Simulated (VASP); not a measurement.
# B2W (P6/mmm) in VASP: notebook

B2W is run at these levels: PBEsol; tasks: relaxation of shape and atoms at fixed volume, single point.

All numbers are computed with VASP 6.6.1; they aren't measurements. Logs are shortened: lines on timing, memory, paths and dates and some standing lists are left out, and cuts for length are marked.

## 1. The cell of the first run

The structure is hexagonal, space group P6/mmm (No. 191). Conventional cell: a = 3.096 Å, b = 3.096 Å, c = 3.448 Å, α = 90.00°, β = 90.00°, γ = 120.00°. B (site symmetry -6m2) has 3 B at 1.79 Å within 2.4 Å. Within 3.3 Å of W (site symmetry 6/mmm) lie 12 B at 2.48 Å and 6 W at 3.10 Å.

## 2. Relaxation of shape and atoms at fixed volume, PBEsol (volume scaled by 1.10)

The input, INCAR:

```
PREC = Accurate
ENCUT = 600
EDIFF = 1E-6
ISMEAR = 0
SIGMA = 0.1
LREAL = F
LASPH = T
NELM = 100
ALGO = Normal
ISIF = 4
LWAVE = F
LCHARG = F
GGA = PS
IBRION = 2
NSW = 50
EDIFFG = -0.01
```

The input, KPOINTS:

```
regular mesh
0
Gamma
  18 18 12
```

The input, POSCAR:

```
B2W
1.0
    3.0963091681      0.0000000000      0.0000000000
   -1.5481545840      2.6814823975      0.0000000000
    0.0000000000      0.0000000000      3.4478263501
B W
2 1
Direct
    0.3333333333      0.6666666667      0.5000000000
    0.6666666667      0.3333333333      0.5000000000
    0.0000000000      0.0000000000      0.0000000000
```

Potentials or basis: VASP PAW PBE potentials, release 64 (B, W_sv).

On the command line:

```sh
$ cat potpaw_PBE.64/B/POTCAR potpaw_PBE.64/W_sv/POTCAR > POTCAR
$ mpirun -np 1 vasp_std > vasp.out
```

OUTCAR:

```text
PREC = Accurate
   ENCUT = 600
   EDIFF = 1E-6
   ISMEAR = 0
   LREAL = F
   LASPH = T
   NELM = 100
   ISIF = 4
   GGA = PS
   IBRION = 2
   NSW = 50
   EDIFFG = -0.01

 ion  position               nearest neighbor table
   1  0.333  0.667  0.500-   2 1.79   2 1.79   2 1.79   3 2.48   3 2.48   3 2.48   3 2.48   3 2.48
                             3 2.48
   2  0.667  0.333  0.500-   1 1.79   1 1.79   1 1.79   3 2.48   3 2.48   3 2.48   3 2.48   3 2.48
                             3 2.48
   3  0.000  0.000  0.000-   1 2.48   2 2.48   1 2.48   2 2.48   1 2.48   1 2.48   2 2.48   2 2.48
                             2 2.48   2 2.48   1 2.48   1 2.48

  LATTYP: Found a hexagonal cell.
 ALAT       =     3.0963091681
 C/A-ratio  =     1.1135278045

  Lattice vectors:

 A1 = (   3.0963091681,   0.0000000000,   0.0000000000)
 A2 = (  -1.5481545840,   2.6814823975,   0.0000000000)
 A3 = (   0.0000000000,   0.0000000000,   3.4478263501)

Analysis of symmetry for initial positions (statically):
=====================================================================
 Subroutine PRICEL returns:
 Original cell was already a primitive cell.

 Routine SETGRP: Setting up the symmetry group for a
 hexagonal supercell.

 Subroutine GETGRP returns: Found 24 space group operations
 (whereof 24 operations were pure point group operations)
 out of a pool of 24 trial point group operations.

The static configuration has the point symmetry D_6h.

Analysis of symmetry for dynamics (positions and initial velocities):
=====================================================================
 Subroutine PRICEL returns:
 Original cell was already a primitive cell.

 Routine SETGRP: Setting up the symmetry group for a
 hexagonal supercell.

 Subroutine GETGRP returns: Found 24 space group operations
 (whereof 24 operations were pure point group operations)
 out of a pool of 24 trial point group operations.

The dynamic configuration has the point symmetry D_6h.

 Subroutine INISYM returns: Found 24 space group operations
 (whereof 24 operations are pure point group operations),
 and found     1 'primitive' translations

----------------------------------------------------------------------------------------

                                     Primitive cell

  volume of cell :      28.6263

  direct lattice vectors                    reciprocal lattice vectors
     3.096309168  0.000000000  0.000000000     0.322965165  0.186464025  0.000000000
    -1.548154584  2.681482397  0.000000000     0.000000000  0.372928049  0.000000000
     0.000000000  0.000000000  3.447826350     0.000000000  0.000000000  0.290037809

  length of vectors
     3.096309168  3.096309168  3.447826350     0.372928049  0.372928049  0.290037809

  position of ions in fractional coordinates (direct lattice)
     0.333333333  0.666666667  0.500000000
     0.666666667  0.333333333  0.500000000
     0.000000000  0.000000000  0.000000000

  ion indices of the primitive-cell ions
   primitive index   ion index
                 1           1
                 2           2
                 3           3

----------------------------------------------------------------------------------------

 KPOINTS: regular mesh

Automatic generation of k-mesh.
 Grid dimensions read from file:
 generate k-points for:   18   18   12

 Generating k-lattice:

  Cartesian coordinates                     Fractional coordinates (reciprocal lattice)
     0.017942509  0.010359112  0.000000000     0.055555556  0.000000000  0.000000000
     0.000000000  0.020718225  0.000000000     0.000000000  0.055555556  0.000000000
     0.000000000  0.000000000  0.024169817     0.000000000  0.000000000  0.083333333

  Length of vectors
     0.020718225  0.020718225  0.024169817

  Shift w.r.t. Gamma in fractional coordinates (k-lattice)
     0.000000000  0.000000000  0.000000000

 Subroutine IBZKPT returns following result:
 ===========================================

 Found    259 irreducible k-points:

 Following reciprocal coordinates:
            Coordinates               Weight
  0.000000  0.000000  0.000000      1.000000
  0.055556 -0.000000  0.000000      6.000000
  0.111111 -0.000000  0.000000      6.000000
  0.166667  0.000000  0.000000      6.000000
  0.222222  0.000000  0.000000      6.000000
  0.277778  0.000000  0.000000      6.000000
[... 16 lines left out ...]
  0.333333  0.111111  0.000000     12.000000
  0.388889  0.111111  0.000000     12.000000
 [... further k-points ...]
   k-points           NKPTS =    259   k-points in BZ     NKDIM =    259   number of bands    NBANDS=     14
   number of dos      NEDOS =    301   number of ions     NIONS =      3
   total plane-waves  NPLWV =  21952
   dimension x,y,z NGX =    28 NGY =   28 NGZ =   28
   dimension x,y,z NGXF=    56 NGYF=   56 NGZF=   56
   ions per type =               2   1
   NGX,Y,Z   is equivalent  to a cutoff of  15.03, 15.03, 13.50 a.u.
[... 70 lines left out ...]
  in kB     -264.9015868   -264.9015868   -251.6018424     -0.0000000      0.0000000      0.0000000
  external PRESSURE =    -260.4683387 kB  Pullay stress =       0.0000000 kB

 VOLUME and BASIS-vectors are now :
 -----------------------------------------------------------------------------
  energy-cutoff  :      600.00
  volume of cell :       28.63
      direct lattice vectors                 reciprocal lattice vectors
     3.096309168  0.000000000  0.000000000     0.322965165  0.186464025  0.000000000
    -1.548154584  2.681482397  0.000000000     0.000000000  0.372928049  0.000000000
     0.000000000  0.000000000  3.447826350     0.000000000  0.000000000  0.290037809
[... 38 lines left out ...]
 POSITION                                       TOTAL-FORCE (eV/Angst)
 -----------------------------------------------------------------------------------
     -0.00000      1.78538      1.72831        -0.000000      0.000000      0.000000
      1.54619      0.89269      1.72831         0.000000     -0.000000     -0.000000
      0.00000     -0.00000      0.00000         0.000000     -0.000000      0.000000
 -----------------------------------------------------------------------------------
    total drift:                               -0.000000      0.000000      0.000000

  FREE ENERGIE OF THE ION-ELECTRON SYSTEM (eV)
  ---------------------------------------------------
  free  energy   TOTEN  =       -28.0511854879 eV

  energy  without entropy=      -28.0430191377  energy(sigma->0) =      -28.04710231

--------------------------------------- Ionic step        3  -------------------------------------------

 number of electron      20.0000001 magnetization

 Free energy of the ion-electron system (eV)
  ---------------------------------------------------
  ext. energy  EPLUGINS =         0.00000000
  ---------------------------------------------------
  free energy    TOTEN  =       -28.05137818 eV

  energy without entropy =      -28.04308693  energy(sigma->0) =      -28.04723255

 E-fermi :  10.8140     XC(G=0): -13.2288

 val. band max:       10.8100865925   @ k =   0.3333   0.1111   0.3333
 cond. band min:      10.8155050141   @ k =   0.0556   0.0556   0.4167
 fundamental gap:      0.0054184216
 Fermi energy:        10.8140419319

 k-point     1 :       0.0000    0.0000    0.0000
  band No.  band energies     occupation
      1     -64.2057      2.00000
      2     -28.4775      2.00000
      3     -28.2033      2.00000
      4     -28.2033      2.00000
      5      -4.2369      2.00000
      6       5.6377      2.00000
      7       6.4833      2.00000
      8       6.4833      2.00000
      9       6.6248      2.00000
     10      11.2518      0.00000
     11      11.2518      0.00000
     12      12.9471      0.00000
     13      12.9471      0.00000
     14      15.0244      0.00000

 k-point     2 :       0.0556   -0.0000    0.0000
  band No.  band energies     occupation
      1     -64.2049      2.00000
      2     -28.4754      2.00000
      3     -28.2168      2.00000
      4     -28.2065      2.00000
      5      -4.1722      2.00000
      6       5.6996      2.00000
      7       6.3171      2.00000
      8       6.5025      2.00000
      9       6.5368      2.00000
     10      11.2191      0.00000
[... 362 lines left out ...]
 k-point    24 :       0.3889    0.1111    0.0000
  band No.  band energies     occupation
      1     -64.1806      2.00000
      2     -28.6078      2.00000
      3     -28.4094      2.00000
      4     -28.3358      2.00000
      5      -0.5556      2.00000
      6       1.2035      2.00000
      7       4.7770      2.00000
      8       5.1093      2.00000
      9       7.4777      2.00000
     10       9.0916      2.00000
     11      11.6877      0.00000
     12      13.2331      0.00000
     13      13.6226      0.00000
     14      16.1096      0.00000

 [... further k-points ...]

------------------------ aborting loop because EDIFF is reached ----------------------------------------

  FORCE on cell =-STRESS in cart. coord.  units (eV):
  Direction    XX          YY          ZZ          XY          YZ          ZX
  --------------------------------------------------------------------------------------
  -------------------------------------------------------------------------------------
  Total       -4.6151950     -4.6151950     -4.6211646     -0.0000000      0.0000000     -0.0000000
  in kB     -258.3068869   -258.3068869   -258.6409951     -0.0000000      0.0000000     -0.0000000
  external PRESSURE =    -258.4182563 kB  Pullay stress =       0.0000000 kB

 VOLUME and BASIS-vectors are now :
 -----------------------------------------------------------------------------
  energy-cutoff  :      600.00
  volume of cell :       28.63
      direct lattice vectors                 reciprocal lattice vectors
     3.087142250 -0.000000000  0.000000000     0.323924173  0.187017708 -0.000000000
    -1.543571125  2.673543613  0.000000000     0.000000000  0.374035417 -0.000000000
     0.000000000  0.000000000  3.468332608    -0.000000000 -0.000000000  0.288322982

 POSITION                                       TOTAL-FORCE (eV/Angst)
 -----------------------------------------------------------------------------------
     -0.00000      1.78236      1.73417        -0.000000      0.000000     -0.000000
      1.54357      0.89118      1.73417         0.000000     -0.000000      0.000000
      0.00000      0.00000      3.46833        -0.000000     -0.000000      0.000000
 -----------------------------------------------------------------------------------
    total drift:                               -0.000000      0.000000      0.000000

  FREE ENERGIE OF THE ION-ELECTRON SYSTEM (eV)
  ---------------------------------------------------
  free  energy   TOTEN  =       -28.0513781754 eV

  energy  without entropy=      -28.0430869284  energy(sigma->0) =      -28.04723255

 reached required accuracy - stopping structural energy minimisation
```

Run time: 4.5 min. Hardware: 1 thread of Intel Xeon 6975P-C, shared host; peak memory 0.26 GiB.

Results:

```yaml
Free_energy: -28.0514 eV
Energy_gained_by_relaxing: 0.2 meV/atom
Ionic_steps: 3
Pressure_after_relaxing: -25.8 GPa
Band_gap_on_the_k_mesh: zero (band 10 reaches 11.94 eV, above the bottom of band 11 at 8.95 eV)
```

The path:
| step | energy change (eV) | largest force (eV/Å) | pressure (GPa) | volume (Å³) |
| --- | --- | --- | --- | --- |
| 1 | 0.0000 | 0.0000 | -26.05 | 28.63 |
| 2 | -0.0005 | 0.0000 | -25.97 | 28.63 |
| 3 | -0.0007 | 0.0000 | -25.84 | 28.63 |

Final structure:
```
CELL_PARAMETERS angstrom
3.08714 0.00000 0.00000
-1.54357 2.67354 0.00000
0.00000 0.00000 3.46833
ATOMIC_POSITIONS crystal
B 0.33333 0.66667 0.50000
B 0.66667 0.33333 0.50000
W 0.00000 0.00000 0.00000
```

Levels at points of the mesh, in eV from the Fermi level:
| k point | band 8 | band 9 | band 10 | band 11 | band 12 | band 13 |
| --- | --- | --- | --- | --- | --- | --- |
| (0.00, 0.00, 0.00) | -4.33 | -4.19 | 0.44 | 0.44 | 2.13 | 2.13 |
| (0.50, 0.00, 0.00) | -4.91 | -4.39 | -0.51 | 1.20 | 2.02 | 2.55 |
| (0.00, 0.00, 0.50) | -1.92 | -1.89 | -1.89 | -1.87 | -1.87 | -0.88 |
| (0.50, 0.00, 0.50) | -6.22 | -4.31 | 0.62 | 2.26 | 3.35 | 3.74 |

Caveat: the cell differs from its parent crystal (volume scaled by 1.10); the PAW data sets were made with another functional, which shifts forces and pressure a little; spin-orbit coupling is left out, which moves the levels of the heavy elements.

## 3. Single point, PBEsol (volume scaled by 0.94, then relaxed in part)

The input, INCAR:

```
SYSTEM = B2W
  PREC = Accurate
  ENCUT = 520
  EDIFF = 1E-6
  ISMEAR = 0
  SIGMA = 0.1
  LREAL = .FALSE.
  LASPH = .TRUE.
  NELM = 60
  ALGO = Normal
  ISIF = 2
  LWAVE = .FALSE.
  LCHARG = .FALSE.
  GGA = PS
  NBANDS = 17
```

The input, KPOINTS:

```
Automatic mesh
0
G
  18 18 12
  0 0 0
```

The input, POSCAR:

```
B2W
1.0
    2.9584117757      0.0000000000      0.0000000000
   -1.4792058878      2.5620597526      0.0000000000
    0.0000000000      0.0000000000      3.2273936890
B W
2 1
Direct
    0.3333333333      0.6666666667      0.5000000000
    0.6666666667      0.3333333333      0.5000000000
    0.0000000000      0.0000000000      0.0000000000
```

Potentials or basis: VASP PAW PBE potentials, release 64 (B, W_sv).

On the command line:

```sh
$ cat potpaw_PBE.64/B/POTCAR potpaw_PBE.64/W_sv/POTCAR > POTCAR
$ mpirun -np 1 vasp_std > vasp.out
```

Wall time 89 s (1 thread of Intel Xeon Platinum 8259CL at 2.50GHz (Skylake/Cascade Lake), shared host); peak memory 0.22 GiB.

Results (log left out):

| Item | Value |
| --- | --- |
| Free energy | -28.1490 eV |
| Pressure | 24.9 GPa |
| Band gap on the k mesh | zero (band 10 reaches 14.62 eV, above the bottom of band 11 at 10.68 eV) |

Stress tensor (GPa, compression positive):
```
24.91  0.00  0.00
 0.00 24.91  0.00
 0.00  0.00 24.73
```

Levels at points of the mesh, in eV from the Fermi level:
| k point | band 8 | band 9 | band 10 | band 11 | band 12 | band 13 |
| --- | --- | --- | --- | --- | --- | --- |
| (0.00, 0.00, 0.00) | -5.45 | -4.44 | 0.51 | 0.51 | 2.73 | 2.73 |
| (0.50, 0.00, 0.00) | -6.06 | -5.16 | -0.65 | 1.18 | 2.26 | 3.03 |
| (0.00, 0.00, 0.50) | -2.74 | -2.48 | -2.48 | -2.43 | -2.43 | -0.59 |
| (0.50, 0.00, 0.50) | -7.52 | -4.75 | 1.21 | 2.65 | 3.60 | 5.11 |

Caveat: the cell differs from its parent crystal (volume scaled by 0.94, then relaxed in part); the PAW data sets were made with another functional, which shifts forces and pressure a little; spin-orbit coupling is left out, which moves the levels of the heavy elements.

## 4. Single point, PBEsol (volume scaled by 0.97, then relaxed in part)

The input, INCAR:

```
  PREC = Accurate
  ENCUT = 520
  EDIFF = 1E-6
  ISMEAR = 0
  SIGMA = 0.1
  LREAL = F
  LASPH = T
  NELM = 100
  ALGO = Normal
  ISIF = 2
  LWAVE = F
  LCHARG = F
  GGA = PS
  NBANDS = 17
```

The input, KPOINTS:

```
Automatic mesh
0
Gamma
  18 18 12
```

The input, POSCAR:

```
B2W
1.0
    2.9842758855      0.0000000000      0.0000000000
   -1.4921379428      2.5844587288      0.0000000000
    0.0000000000      0.0000000000      3.2729180545
B W
2 1
Direct
    0.3333333333      0.6666666667      0.5000000000
    0.6666666667      0.3333333333      0.5000000000
    0.0000000000      0.0000000000      0.0000000000
```

On the command line:

```sh
$ cat potpaw_PBE.64/B/POTCAR potpaw_PBE.64/W_sv/POTCAR > POTCAR
$ mpirun -np 1 vasp_std > vasp.out
```

Wall time 90 s (1 thread of Intel Xeon Platinum 8259CL at 2.50GHz (Skylake/Cascade Lake), shared host); peak memory 0.22 GiB.

Results (log left out):

| Quantity | Value |
| --- | --- |
| Free energy | -28.2384 eV |
| Pressure | 12.0 GPa |
| Band gap on the k mesh | zero (band 10 reaches 14.04 eV, above the bottom of band 11 at 10.32 eV) |

Stress tensor (GPa, compression positive):
```
12.00  0.00  0.00
 0.00 12.00  0.00
 0.00  0.00 11.86
```

Levels at points of the mesh, in eV from the Fermi level:
```
           k point  band 7  band 8  band 9  band 10  band 11  band 12  band 13  band 14
(0.00, 0.00, 0.00)   -5.22   -5.22   -4.39     0.49     0.49     2.60     2.60     4.16
(0.50, 0.00, 0.00)   -6.67   -5.82   -5.00    -0.62     1.19     2.21     2.93     5.27
(0.00, 0.00, 0.50)   -2.57   -2.57   -2.35    -2.35    -2.32    -2.32    -0.65     4.42
(0.50, 0.00, 0.50)   -7.51   -7.25   -4.67     1.08     2.57     3.54     4.88     4.90
```

Caveat: the cell differs from its parent crystal (volume scaled by 0.97, then relaxed in part); the PAW data sets were made with another functional, which shifts forces and pressure a little; spin-orbit coupling is left out, which moves the levels of the heavy elements.

## 5. Single point, PBEsol

This run uses another cell than the first one, of 8.67 Å³/atom, 0.909 times its volume.

The input, INCAR:

```
ALGO = Normal ; EDIFF = 1E-6
ENCUT = 520 ; GGA = PS
ISIF = 2 ; ISMEAR = 0
LASPH = True ; LCHARG = True
LELF = True ; LREAL = False
LVHAR = True ; LWAVE = False
NBANDS = 17 ; NELM = 80
PREC = Accurate ; SIGMA = 0.1
```

The input, KPOINTS:

```
k-points
0
Gamma
  18 18 12
```

The input, POSCAR:

```
B2W
1.0
    3.0098682810      0.0000000000      0.0000000000
   -1.5049341405      2.6066223934      0.0000000000
    0.0000000000      0.0000000000      3.3167931255
B W
2 1
Direct
    0.3333333333      0.6666666667      0.5000000000
    0.6666666667      0.3333333333      0.5000000000
    0.0000000000      0.0000000000      0.0000000000
```

On the command line:

```sh
$ cat potpaw_PBE.64/B/POTCAR potpaw_PBE.64/W_sv/POTCAR > POTCAR
$ mpirun -np 1 vasp_std > vasp.out
```

Run time: 2 min. Hardware: 1 thread of Intel Xeon Platinum 8259CL at 2.50GHz (Skylake/Cascade Lake), shared host; peak memory 0.23 GiB.

It converged, with:

```yaml
Free_energy: -28.2694 eV
Pressure: 0.9 GPa
Band_gap_on_the_k_mesh: zero (band 10 reaches 13.50 eV, above the bottom of band 11 at 9.97 eV)
```

Levels at points of the mesh, in eV from the Fermi level:
| k point | band 6 | band 7 | band 8 | band 9 | band 10 | band 11 | band 12 | band 13 | band 14 | band 15 |
| --- | --- | --- | --- | --- | --- | --- | --- | --- | --- | --- |
| (0.00, 0.00, 0.00) | -5.75 | -5.00 | -5.00 | -4.34 | 0.47 | 0.47 | 2.49 | 2.49 | 4.16 | 4.16 |
| (0.50, 0.00, 0.00) | -10.72 | -6.47 | -5.59 | -4.86 | -0.60 | 1.19 | 2.16 | 2.83 | 5.15 | 6.33 |
| (0.00, 0.00, 0.50) | -10.83 | -2.41 | -2.41 | -2.24 | -2.24 | -2.21 | -2.21 | -0.70 | 4.48 | 8.19 |
| (0.50, 0.00, 0.50) | -9.20 | -7.26 | -7.00 | -4.60 | 0.97 | 2.48 | 3.48 | 4.61 | 4.67 | 5.21 |

Caveat: the PAW data sets were made with another functional, which shifts forces and pressure a little; spin-orbit coupling is left out, which moves the levels of the heavy elements.

## 6. Summary

| task | cell | cutoff (eV) | gap on the mesh (eV) | pressure (GPa) |
| --- | --- | --- | --- | --- |
| relaxation of shape and atoms at fixed volume | relaxed from a = 3.096, b = 3.096, c = 3.448 Å, angles 90.0, 90.0, 120.0°, 3 atoms | 600 | none | -25.8 |
| single point | a = 2.958, b = 2.958, c = 3.227 Å, angles 90.0, 90.0, 120.0°, 3 atoms | 520 | none | 24.9 |
| single point | a = 2.984, b = 2.984, c = 3.273 Å, angles 90.0, 90.0, 120.0°, 3 atoms | 520 | none | 12.0 |
| single point | a = 3.010, b = 3.010, c = 3.317 Å, angles 90.0, 90.0, 120.0°, 3 atoms | 520 | none | 0.9 |

Alike in all rows: level PBEsol; potentials or basis VASP PAW PBE potentials, release 64 (B, W_sv); no spin polarisation; k mesh 18 × 18 × 12; smearing gaussian 0.1 eV.

Caveats: the PAW data sets were made with another functional, which shifts forces and pressure a little; spin-orbit coupling is left out, which moves the levels of the heavy elements.

Absolute energies hang on the potentials; compare differences alone.
